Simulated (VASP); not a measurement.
# TiRh3 (P1) in VASP: a series of runs, part 2 of 2

VASP 6.6.1. The steps go on from the part before.

## Step 5: Single point, PBEsol

File INCAR:

```
SYSTEM = TiRh3
ALGO = Normal
EDIFF = 1E-6
ENCUT = 500
GGA = PS
GGA_COMPAT = .False.
ISIF = 2
ISMEAR = -1
LASPH = .True.
LCHARG = .True.
LELF = .True.
LREAL = .False.
LVHAR = .True.
LWAVE = .False.
NBANDS = 36
NELM = 120
PREC = Accurate
SIGMA = 0.1
```

File KPOINTS:

```
k-points
0
Gamma
  3 3 3
  0 0 0
```

File POSCAR:

```
TiRh3
1.0
    3.8220000000      0.0000000000      0.0000000000
    0.0000000000      3.8220000000      0.0000000000
    0.0000000000      0.0000000000      3.8220000000
Ti Rh
1 3
Direct
    0.0590278301      0.0195554442     -0.0063668821
   -0.0022657880      0.4969405990      0.5130389270
    0.4848086687      0.0013892402      0.4876852007
    0.4899998016      0.4925737842      0.0022374571
```

Potentials or basis: VASP PAW PBE potentials, release 64 (Ti_sv, Rh_pv).

On the command line:

```sh
$ cat potpaw_PBE.64/Ti_sv/POTCAR potpaw_PBE.64/Rh_pv/POTCAR > POTCAR
$ mpirun -np 1 vasp_std > vasp.out
```

OUTCAR:

```text
SYSTEM = TiRh3
   EDIFF = 1E-6
   ENCUT = 500
   GGA = PS
   ISIF = 2
   ISMEAR = -1
   LASPH = .True.
   LREAL = .False.
   NELM = 120
   PREC = Accurate

 ion  position               nearest neighbor table
   1  0.059  0.020  0.994-   4 2.45   3 2.49   3 2.53   2 2.60   4 2.60   2 2.71   2 2.72   2 2.83
                             4 2.83   3 2.90   3 2.93   4 2.96
   2  0.998  0.497  0.513-   1 2.60   4 2.65   3 2.66   3 2.68   4 2.69   1 2.71   4 2.71   1 2.72
                             3 2.73   3 2.75   4 2.75   1 2.83
   3  0.485  0.001  0.488-   1 2.49   1 2.53   4 2.64   2 2.66   2 2.68   4 2.69   4 2.72   2 2.73
                             2 2.75   4 2.77   1 2.90   1 2.93
   4  0.490  0.493  0.002-   1 2.45   1 2.60   3 2.64   2 2.65   3 2.69   2 2.69   2 2.71   3 2.72
                             2 2.75   3 2.77   1 2.83   1 2.96

  LATTYP: Found a simple cubic cell.
 ALAT       =     3.8220000000

  Lattice vectors:

 A1 = (   3.8220000000,   0.0000000000,   0.0000000000)
 A2 = (   0.0000000000,   3.8220000000,   0.0000000000)
 A3 = (   0.0000000000,   0.0000000000,   3.8220000000)

Analysis of symmetry for initial positions (statically):
=====================================================================
 Subroutine PRICEL returns:
 Original cell was already a primitive cell.

 Routine SETGRP: Setting up the symmetry group for a
 simple cubic supercell.

 Subroutine GETGRP returns: Found  1 space group operations
 (whereof  1 operations were pure point group operations)
 out of a pool of 48 trial point group operations.

The static configuration has the point symmetry C_1 .

Analysis of symmetry for dynamics (positions and initial velocities):
=====================================================================
 Subroutine PRICEL returns:
 Original cell was already a primitive cell.

 Routine SETGRP: Setting up the symmetry group for a
[... 115 lines left out ...]
   EFERMI_NEDOS =   21; number of points for ismear=-14 and -15
   IALGO  =     38    algorithm
   IMIX   =      4    mixing-type and parameters
     AMIX     =   0.40;   BMIX     =  1.00
     AMIX_MAG =   1.60;   BMIX_MAG =  1.00
  volume/ion in A,a.u.               =      13.96        94.19
  Fermi-wavevector in a.u.,A,eV,Ry     =   1.648450  3.115119 36.972298  2.717387
  Thomas-Fermi vector in A             =   2.737737
   LORBIT       =      0    0 simple, 1 ext, 2 COOP (PROOUT), +10 PAW based schemes
   GGA     = PS    functional components
   LHFCALC =     F    Hartree Fock is set to
   AEXX    =    0.0000 exact exchange contribution
   IVDW    =     0    specifies the selected vdW correction
   LEPSILON=     F    determine dielectric tensor
   LRPA    =     F    only Hartree local field effects (RPA)
 non-spin polarized calculation
  energy-cutoff  :      500.00
  volume of cell :       55.83
 maximum number of plane-waves:      1426
   NGX = 13   NGY = 13   NGZ = 13

 number of electron      57.0000007 magnetization

 Free energy of the ion-electron system (eV)
  ---------------------------------------------------
  ext. energy  EPLUGINS =         0.00000000
  ---------------------------------------------------
  free energy    TOTEN  =       -35.06017227 eV

  energy without entropy =      -34.85147230  energy(sigma->0) =      -34.95582229

 E-fermi :  11.1333     XC(G=0): -13.7456

 val. band max:       11.1285978207   @ k =   0.0000  -0.3333   0.3333
 cond. band min:      11.1372813758   @ k =  -0.3333   0.3333   0.3333
 fundamental gap:      0.0086835551
 Fermi energy:        11.1333173070

 k-point     1 :       0.0000    0.0000    0.0000
  band No.  band energies     occupation
      1     -45.6084      2.00000
      2     -35.4118      2.00000
      3     -35.4018      2.00000
      4     -35.3750      2.00000
      5     -35.1206      2.00000
      6     -35.0857      2.00000
[... 535 lines left out ...]
     35      15.2792      0.00000
     36      15.5130      0.00000

------------------------ aborting loop because EDIFF is reached ----------------------------------------

  FORCE on cell =-STRESS in cart. coord.  units (eV):
  Direction    XX          YY          ZZ          XY          YZ          ZX
  --------------------------------------------------------------------------------------
  -------------------------------------------------------------------------------------
  Total        0.4844237      0.3407955      0.2088580      0.4837443     -0.2355347      0.3041697
  in kB       13.9015719      9.7798538      5.9936262     13.8820767     -6.7591710      8.7288002
  external PRESSURE =       9.8916840 kB  Pullay stress =       0.0000000 kB

 VOLUME and BASIS-vectors are now :
 -----------------------------------------------------------------------------
  energy-cutoff  :      500.00
  volume of cell :       55.83
      direct lattice vectors                 reciprocal lattice vectors
     3.822000000  0.000000000  0.000000000     0.261643119  0.000000000  0.000000000
     0.000000000  3.822000000  0.000000000     0.000000000  0.261643119  0.000000000
     0.000000000  0.000000000  3.822000000     0.000000000  0.000000000  0.261643119

 POSITION                                       TOTAL-FORCE (eV/Angst)
 -----------------------------------------------------------------------------------
      0.22560      0.07474      3.79767        -1.404701     -0.507783      0.070985
      3.81334      1.89931      1.96083        -0.512965      0.260169     -0.554381
      1.85294      0.00531      1.86393         1.053504     -0.368586      0.602518
      1.87278      1.88262      0.00855         0.864162      0.616200     -0.119122
 -----------------------------------------------------------------------------------
    total drift:                                0.000459      0.000263     -0.000093

  FREE ENERGIE OF THE ION-ELECTRON SYSTEM (eV)
  ---------------------------------------------------
  free  energy   TOTEN  =       -35.0601722726 eV

  energy  without entropy=      -34.8514722990  energy(sigma->0) =      -34.95582229
```

It took 42 s on 1 thread of Intel Xeon 8481C, shared host; peak memory 0.17 GiB.

Results:

* Free energy: -35.0602 eV
* Pressure: 1.0 GPa
* Largest force: 1.495 eV/Å
* Band gap on the k mesh: zero (an odd number of electrons rules out a gap without spin polarisation)

Forces in eV/Å, atoms in the order of the input:
```
Ti  -1.405 -0.508  0.071
Rh  -0.513  0.260 -0.554
Rh   1.054 -0.369  0.603
Rh   0.864  0.616 -0.119
```

Caveat: the k points lie up to 0.55 Å⁻¹ apart, too coarse for converged energies and pressures of a metal; the PAW data sets were made with another functional, which shifts forces and pressure a little.

## Step 6: Single point, PBEsol

File INCAR:

```
PREC = Accurate
ENCUT = 500
EDIFF = 1E-6
ISMEAR = -1
SIGMA = 0.1
LREAL = False
LASPH = True
NELM = 120
ALGO = Normal
ISIF = 2
LWAVE = False
LCHARG = True
GGA = PS
LELF = True
LVHAR = True
NBANDS = 36
GGA_COMPAT = False
```

File KPOINTS:

```
Automatic mesh
0
Gamma
  3 3 3
```

File POSCAR:

```
TiRh3
1.0
    3.8220000000      0.0000000000      0.0000000000
    0.0000000000      3.8220000000      0.0000000000
    0.0000000000      0.0000000000      3.8220000000
Ti Rh
1 3
Direct
    0.0557481999      0.0185586386     -0.0058529280
   -0.0012775679      0.4969412034      0.5121959011
    0.4852569491      0.0017117026      0.4884053781
    0.4900888863      0.4927143955      0.0021212409
```

Potentials or basis: VASP PAW PBE potentials, release 64 (Ti_sv, Rh_pv).

On the command line:

```sh
$ cat potpaw_PBE.64/Ti_sv/POTCAR potpaw_PBE.64/Rh_pv/POTCAR > POTCAR
$ mpirun -np 1 vasp_std > vasp.out
```

Run time: 30 s. Hardware: 1 thread of Intel Xeon 8481C, shared host; peak memory 0.16 GiB.

The run converged. Its results:

* Free energy: -35.0826 eV
* Pressure: 0.6 GPa
* Largest force: 1.406 eV/Å
* Band gap on the k mesh: zero (an odd number of electrons rules out a gap without spin polarisation)

Forces on the atoms (eV/Å):
```
Ti  -1.320 -0.479  0.068
Rh  -0.546  0.262 -0.518
Rh   1.022 -0.374  0.563
Rh   0.845  0.591 -0.113
```

Stress tensor (GPa, compression positive):
```
 1.00  1.24  0.81
 1.24  0.62 -0.63
 0.81 -0.63  0.27
```

Levels at points of the mesh, in eV from the Fermi level:
| k point | band 27 | band 28 | band 29 | band 30 | band 31 | band 32 |
| --- | --- | --- | --- | --- | --- | --- |
| (0.00, 0.00, 0.00) | 1.22 | 1.25 | 1.27 | 2.07 | 2.53 | 3.09 |

Caveat: the k points lie up to 0.55 Å⁻¹ apart, too coarse for converged energies and pressures of a metal; the PAW data sets were made with another functional, which shifts forces and pressure a little.

## Step 7: The runs side by side

```tsv
cell	gap on the mesh (eV)	pressure (GPa)	largest force (eV/Å)
as given, atomic positions A	none	1.2	1.55
as given, atomic positions B	none	-0.5	1.14
as given, atomic positions C	none	-0.2	1.21
as given, atomic positions D	none	1.0	1.50
as given, atomic positions E	none	0.6	1.41
```

Alike in all rows: task single point; level PBEsol; potentials or basis VASP PAW PBE potentials, release 64 (Ti_sv, Rh_pv); no spin polarisation; k mesh 3 × 3 × 3; cutoff (eV) 500; smearing fermi-dirac 0.1 eV.

Caveats: all runs use coarse meshes; the PAW data sets were made with another functional, which shifts forces and pressure a little.

Total energies depend on the potentials used, so only differences within one code and one set of settings carry meaning.
